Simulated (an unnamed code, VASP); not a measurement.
# C (Graphite 3R): VASP beside the unnamed code

One calculation is typed for both programs; each brings its own data sets. How far apart do they land? The cell is taken from a series of runs on this material, whose earlier steps may have relaxed, scaled, displaced or heated it; both programs get it as it stands.

Program: the unnamed code. Level of theory: plane waves, with VASP 6.6.1 beside it; PBEsol with D3(BJ). Results are calculated unless marked as measured.

## Step 1: The structure

Symmetry: R-3m, No. 166, trigonal system. The conventional cell has a = 2.458 Å, b = 2.458 Å, c = 9.810 Å, α = 90.00°, β = 90.00°, γ = 120.00°. C has 3 C at 1.42 Å nearest.

## Step 2: unnamed code: zone-centre phonons, PBEsol with D3(BJ)

The unnamed code runs on its default PAW (the set named soft_2) files.

Second derivatives magnify differences that forces hide, and they need a tight electronic threshold.

The input, input.yaml:

```yaml
crystal:
  lattice:
    - [1.229167102, 0.7096599573, 3.269961658]
    - [-1.229167102, 0.7096599573, 3.269961658]
    - [0.0, -1.4193199145, 3.269961658]
  atoms:
    - { symbol: C, position: [0.8334334812, 0.8334334812, 0.8334334812] }
    - { symbol: C, position: [0.1665665188, 0.1665665188, 0.1665665188] }
kpoints:
  mp_grid: { grid: [12, 12, 12] }
hamiltonian:
  xc: pbesol
  dispersion: d3bj
scf:
  occupations: { method: fixed }
output:
  eigenvalues: true
phonons:
  method: dfpt
  qmesh: [4, 4, 4]
  temperatures: { t_max: 1000, t_step: 50 }
  qpath:
    path:
      - [[0.0, 0.0, 0.0], [0.5, 0.5, 0.5], [0.80193374, 0.19806626, 0.5]]
      - [[0.5, -0.19806626, 0.19806626], [0.5, 0.0, 0.0], [0.0, 0.0, 0.0], [0.34903313, -0.34903313, 0.0]]
      - [[0.65096687, 0.0, 0.34903313], [0.5, 0.0, 0.5], [0.0, 0.0, 0.0]]
    npoints: 10
  non_analytic_term:
    high_frequency_dielectric_tensor: [[102.002, 0.0, 0.0], [0.0, 102.002, 0.0], [0.0, 0.0, 10.1588]]
    born_effective_charges:
      - { species: C, tensor: [[0.0, 0.0, 0.0], [0.0, 0.0, 0.0], [0.0, 0.0, 0.0]] }
      - { species: C, tensor: [[0.0, 0.0, 0.0], [0.0, 0.0, 0.0], [0.0, 0.0, 0.0]] }
    source: "zone-centre run at this cell"
```

Launch:

```sh
dft run input.yaml --threads 4 --pin off --max-ram 7168MiB --backend cpu --events-out ev --progress --plain --runs-dir out
```

Numbers of over 12 decimals in the logs are rounded to 6 here.

Log:

```text
Engine: dft, aarch64-unknown-linux-gnu
Pseudopotentials: kind: paw
Pseudopotential: C, paw, valence charge 4, recommended cutoff 420 eV (normal), C.paw
Functional definition: PBEsol
  exchange = pbesol_x
  correlation = pbesol_c
Crystal: 2 atoms, lattice volume = 17.114 Å³
Basis set: ecut = 420 eV, 311 PW (Γ), exchange–correlation on 48×48×48 points (8 copies of the dense FFT grid, shifted against one another)
Bands: 8, of which v1, the nominal top of the filled ones, is band 4 counted from 1 (3 counted from 0)
Symmetry: 12 space group operations
k-points: 189 of 1728
Non-local potential: C, projectors of the file, l = 0: 2, l = 1: 2, l = 2: 1
PAW form: soft (Blöchl's): semilocal exchange-correlation on the pseudo side does not see the compensation charge
PAW frozen core: C, regenerated for the run's functional, and the local potential with it (the file was generated under x = pbe(κ = 0.804, μ = 0.219515), c = pbe(β = 0.066725))
PAW one-centre angular grid: C, 110 points (default); XC on 64 Gauss nodes
Initial density: superposition of atomic densities (neutral atoms: chi_scale 0, normalization atom), corrected by the library's trained network
Initial wavefunctions: pseudopotential atomic-orbital guess
Functional: x = pbesol(κ = 0.804, μ = 0.123457), c = pbesol(β = 0.046)
SCF iter   1: F=—  HF=-493.597807 eV  |F-HF|=—  |Δ(HF+E_count)|=         —  Δρ=3.68e-3  dr2=1.86e-3  ethr=1.77e-3  ⟨swp⟩=3.9  Hψ=8655  notcnv=0  defer=301
preconditioner: auto → none  [insulator: Δε(μ)=0.772 eV  Ē_g=18.456 eV  n_scr=2 (ndim 8)  ℏωp=25.4 eV  f_vac=0.000  ε∞_Penn≈2.9]
SCF iter   2: F=—  HF=-493.597886 eV  |F-HF|=—  |Δ(HF+E_count)|=   7.92e-5  Δρ=1.39e-3  dr2=1.55e-4  ethr=2.32e-5  ⟨swp⟩=2.9  Hψ=4011  notcnv=0  defer=374
SCF iter   3: F=—  HF=-493.598001 eV  |F-HF|=—  |Δ(HF+E_count)|=   1.15e-4  Δρ=3.67e-4  dr2=9.20e-6  ethr=1.94e-6  ⟨swp⟩=2.3  Hψ=2334  notcnv=0  defer=353
SCF iter   4: F=—  HF=-493.598019 eV  |F-HF|=—  |Δ(HF+E_count)|=   1.72e-5  Δρ=3.51e-5  dr2=1.03e-7  ethr=1.15e-7  ⟨swp⟩=2.5  Hψ=2271  notcnv=0  defer=151
SCF iter   5: F=—  HF=-493.598020 eV  |F-HF|=—  |Δ(HF+E_count)|=   1.08e-6  Δρ=1.96e-6  dr2=3.46e-10  ethr=1.29e-9  ⟨swp⟩=2.2  Hψ=2222  notcnv=0
SCF iter   6: F=-493.598020 eV  HF=-493.598020 eV  |F-HF|=2.90e-12  |Δ(HF+E_count)|=  9.33e-10  Δρ=2.51e-7  dr2=5.00e-12  ethr=1.00e-12  ⟨swp⟩=7.7  Hψ=8410  notcnv=0
SCF 1 converged in 6 iterations: F = -493.598020 eV  dr2 = 5.00e-12
  greatest PAW one-centre occupation: 0.673 electrons in one spin orbital (limit 2), on the C atom at site 1 (counted from 0), in its partial waves of l = 0
NSCF: frozen V_eff on 189 k-points
NSCF: frozen V_eff on 476 k-points
DFPT response loops at q = (0, 0, 0) (fractional): preconditioner auto → none (the input reference at scf.mixing.eps_inf says where Resta's filter doesn't serve); β = 0.50; Broyden in place of MSR1
NSCF: frozen V_eff on 1872 k-points
DFPT response loops at q = (0, 0, 0.25) (fractional): mixed as the last ones told, above
NSCF: frozen V_eff on 952 k-points
DFPT response loops at q = (0, 0, -0.5) (fractional): preconditioner auto → Resta (q_TF=auto, 2.404 Å⁻¹)  ε∞=8.8 (no band partly filled); β = 1.00, the filter's whole step (`scf.mixing.beta` (0.50) is not read by the response loops at its default; to damp them type it under 1.00, their step now; it binds the ground state too); Broyden in place of MSR1
NSCF: frozen V_eff on 3456 k-points
DFPT response loops at q = (0, 0.25, 0.25) (fractional): preconditioner auto → none (the input reference at scf.mixing.eps_inf says where Resta's filter doesn't serve); β = 0.50; Broyden in place of MSR1
NSCF: frozen V_eff on 3456 k-points
DFPT response loops at q = (0, 0.25, -0.5) (fractional): mixed as the last ones told, above
NSCF: frozen V_eff on 3456 k-points
DFPT response loops at q = (0, 0.25, -0.25) (fractional): mixed as the last ones told, above
NSCF: frozen V_eff on 1736 k-points
DFPT response loops at q = (0, -0.5, -0.5) (fractional): preconditioner auto → Resta (q_TF=auto, 2.404 Å⁻¹)  ε∞=8.8 (no band partly filled); β = 1.00, the filter's whole step (`scf.mixing.beta` (0.50) is not read by the response loops at its default; to damp them type it under 1.00, their step now; it binds the ground state too); Broyden in place of MSR1
NSCF: frozen V_eff on 1872 k-points
DFPT response loops at q = (0.25, 0.25, 0.25) (fractional): mixed as the last ones told, above
NSCF: frozen V_eff on 1872 k-points
DFPT response loops at q = (0.25, 0.25, -0.5) (fractional): mixed as the last ones told, above
NSCF: frozen V_eff on 1872 k-points
DFPT response loops at q = (0.25, 0.25, -0.25) (fractional): preconditioner auto → none (the input reference at scf.mixing.eps_inf says where Resta's filter doesn't serve); β = 0.50; Broyden in place of MSR1
NSCF: frozen V_eff on 3456 k-points
DFPT response loops at q = (0.25, -0.5, -0.5) (fractional): preconditioner auto → Resta (q_TF=auto, 2.404 Å⁻¹)  ε∞=8.8 (no band partly filled); β = 1.00, the filter's whole step (`scf.mixing.beta` (0.50) is not read by the response loops at its default; to damp them type it under 1.00, their step now; it binds the ground state too); Broyden in place of MSR1
NSCF: frozen V_eff on 3456 k-points
DFPT response loops at q = (0.25, -0.5, -0.25) (fractional): mixed as the last ones told, above
NSCF: frozen V_eff on 952 k-points
DFPT response loops at q = (-0.5, -0.5, -0.5) (fractional): mixed as the last ones told, above
SCF converged after 6 iterations
Free energy (F): -493.598020 eV
Harris-Foulkes:  -493.598020 eV  (|F-HF|=2.90e-12)
Internal energy: -493.598020 eV  (E = F + TS)
E sigma→0 (E₀):  -493.598020 eV
Fermi energy:    6.860239 eV
--- Per-component energies (eV) ---
  E_band       = -15.081292
  E_kinetic    = 181.782669
  E_local      = -292.338656  (includes V_loc(G=0)·N_el)
  E_nonlocal   = 54.856623
  E_hartree    = 86.473365
  E_xc         = -95.268922
  E_vxc        = -118.421187  (∫ρ·V_xc dr)
  E_paw        = -190.965459  (= ΣΔE_a)
  E_vpaw       = -13.907518  (= ΣTr[D̂ρ^β])
  E_aug_tail   = 0.000016  (compensation charges beyond the density's cutoff)
  E_ewald      = -237.953685
  E_disp       = -0.226171  (pairwise vdW)
  E_core_change = 0.042201  (= ΣΔE_core)
  E_smearing   = -0.000000  (= −TS)
  E_closure    = -0.000000  (closes the sum)
  Σ components = -493.598020   (vs F -493.598020, Δ=0.00e0)
--- Band table (eV; the first three rows and the last of 189) ---
  k-point 0: bands = ["-12.4629", "0.7860", "4.2963", "4.2963", "11.4903", "15.6755", "15.6755", "18.6885"]
  k-point 1: bands = ["-12.2936", "0.9530", "3.6425", "3.9535", "11.7312", "15.7538", "16.3744", "18.1019"]
  k-point 2: bands = ["-11.7875", "1.4514", "1.9950", "3.1533", "12.4498", "15.7371", "16.5796", "18.2272"]
  k-point 188: bands = ["-12.0878", "-1.5033", "4.2717", "4.2717", "15.6101", "15.6101", "18.2042", "18.9498"]
--- Phonons (Γ-DFPT): 2 representative perturbations + reference (Σ response iterations 6) ---
  ASR residual: 1.364e-4 → 0.000e0 eV/Å²; symmetrization residual: 6.325e-10 eV/Å²
  pairwise dispersion correction: d3bj (s6 = 1.0, s8 = 2.9491, a1 = 0.4466, a2_bohr = 6.1742), with the weights of each atom's references fixed at the reference crystal's, and the forces and stress that the weights' published response gives there kept as a pressure on the atom's counted neighbours (hamiltonian.dispersion)
  ASR residual per site (eV/Å²): 1.36e-4 1.36e-4
  Γ frequencies (cm⁻¹): 0.00 0.00 0.00 865.60 1582.90 1582.90
  non-analytic LO–TO correction: not included (the crystal's symmetry clears its Born effective charges)
--- Phonons (arbitrary-q DFPT): 13 irreducible q on the 4×4×4 mesh ---
  q = [0.0000, 0.0000, 0.0000] (star 1, of the zone-centre solve; hermiticity 1.14e-11, symmetrization 5.72e-12): -0.00 -0.00 0.00 865.60 1582.90 1582.90
  q = [0.0000, 0.0000, 0.2500] (star 6, 3 solved perturbations on 936 of 1728 k-point pairs; hermiticity 1.41e-8, symmetrization 2.00e-15): 164.21 460.26 794.15 813.03 1487.37 1600.19
  q = [0.0000, 0.0000, -0.5000] (star 3, 3 solved perturbations on 476 of 1728 k-point pairs; hermiticity 4.87e-6, symmetrization 1.62e-6): 474.98 617.45 624.11 1335.11 1358.06 1413.59
  q = [0.0000, 0.2500, 0.2500] (star 6, 2 solved perturbations in 2664 linear systems a pass and spin channel, the states on 1728 of 1728 k-point pairs; hermiticity 1.23e-8, symmetrization 1.65e-11): 175.27 460.79 792.37 815.20 1487.60 1599.17
  q = [0.0000, 0.2500, -0.5000] (star 12, 3 solved perturbations on 1728 of 1728 k-point pairs: no pair is spared here; hermiticity 7.06e-9, symmetrization 4.18e-16): 391.24 674.52 842.27 1087.26 1386.74 1420.88
  q = [0.0000, 0.2500, -0.2500] (star 6, 2 solved perturbations in 2604 linear systems a pass and spin channel, the states on 1728 of 1728 k-point pairs; hermiticity 3.86e-8, symmetrization 1.94e-11): 385.05 672.75 842.39 1088.98 1380.87 1422.08
  q = [0.0000, -0.5000, -0.5000] (star 3, 2 solved perturbations in 1344 linear systems a pass and spin channel, the states on 868 of 1728 k-point pairs; hermiticity 2.35e-6, symmetrization 1.24e-6): 483.87 617.48 630.46 1334.20 1353.34 1413.90
  q = [0.2500, 0.2500, 0.2500] (star 2, 2 solved perturbations in 1300 linear systems a pass and spin channel, the states on 936 of 1728 k-point pairs; hermiticity 1.34e-8, symmetrization 2.56e-11): 34.37 34.37 94.35 868.86 1584.29 1584.29
  q = [0.2500, 0.2500, -0.5000] (star 6, 3 solved perturbations on 936 of 1728 k-point pairs; hermiticity 6.93e-9, symmetrization 1.65e-15): 192.54 459.90 791.79 816.01 1487.61 1597.18
  q = [0.2500, 0.2500, -0.2500] (star 6, 3 solved perturbations on 936 of 1728 k-point pairs; hermiticity 8.08e-9, symmetrization 1.56e-15): 479.25 617.46 627.22 1334.66 1355.69 1413.74
  q = [0.2500, -0.5000, -0.5000] (star 6, 2 solved perturbations in 2664 linear systems a pass and spin channel, the states on 1728 of 1728 k-point pairs; hermiticity 1.11e-8, symmetrization 1.67e-11): 201.65 460.51 790.31 818.16 1487.96 1596.15
  q = [0.2500, -0.5000, -0.2500] (star 6, 2 solved perturbations in 2604 linear systems a pass and spin channel, the states on 1728 of 1728 k-point pairs; hermiticity 1.66e-6, symmetrization 9.42e-7): 396.79 676.28 842.16 1085.75 1392.24 1419.71
  q = [-0.5000, -0.5000, -0.5000] (star 1, 2 solved perturbations in 665 linear systems a pass and spin channel, the states on 476 of 1728 k-point pairs; hermiticity 5.35e-7, symmetrization 1.58e-7): 43.73 43.73 134.29 871.91 1585.45 1585.45
  sum rule: each row above includes the acoustic sum rule's correction from the zone centre's row sums; it moved no ω² by more than (1.76 cm⁻¹)²
  mesh force constants: q→R imaginary residual 0.00e0; ASR residual 1.364e-4 → 0.000e0 eV/Å²; symmetrization residual 7.105e-14 eV/Å²
  interpolated dispersion: 73 rows × 6 modes
  density of states and harmonic sums: on the 32×32×32 q-mesh, interpolated from the force constants of a 4×4×4 supercell (no non-analytic term)
  largest difference from the sums on the solved wave vectors: F 3.27e-3 eV, S 5.99e-6 and C_V 4.03e-6 eV/K
  zero-point energy: 0.343889 eV/cell   skipped modes (ω ≤ 0): 3   left out of the sums: 1.53e-5 of the cell's modes: C_V's classical limit lies that fraction below 3 k_B per atom; for a crystal, a wire or a layer, F and S can be off by more, and a phonons.interpolated_qmesh denser along its periods is the remedy for the sampling
```

The job ended after 1.7 min (4 threads of Arm Neoverse V1, shared host).

The column dr2 measures how far the density is from self-consistency, as an energy; F and HF (Harris–Foulkes) agree once it is small.

[end of part 1 of 2]

[Lines on the potential files, build, host, timing and source positions are cut from VASP's logs without a mark.]

[Logs are printed without paths, hosts, clocks, repeated set-up lines and the standing remarks that a program may print on its own settings, such as how far it seeks lower states.]

[Hosts, paths, dates, database ids (printed as entryN), source tags and the programs' standing remarks are cut or masked in the printed files.]

[VASP runs that did not converge can be left out without a line of their own.]
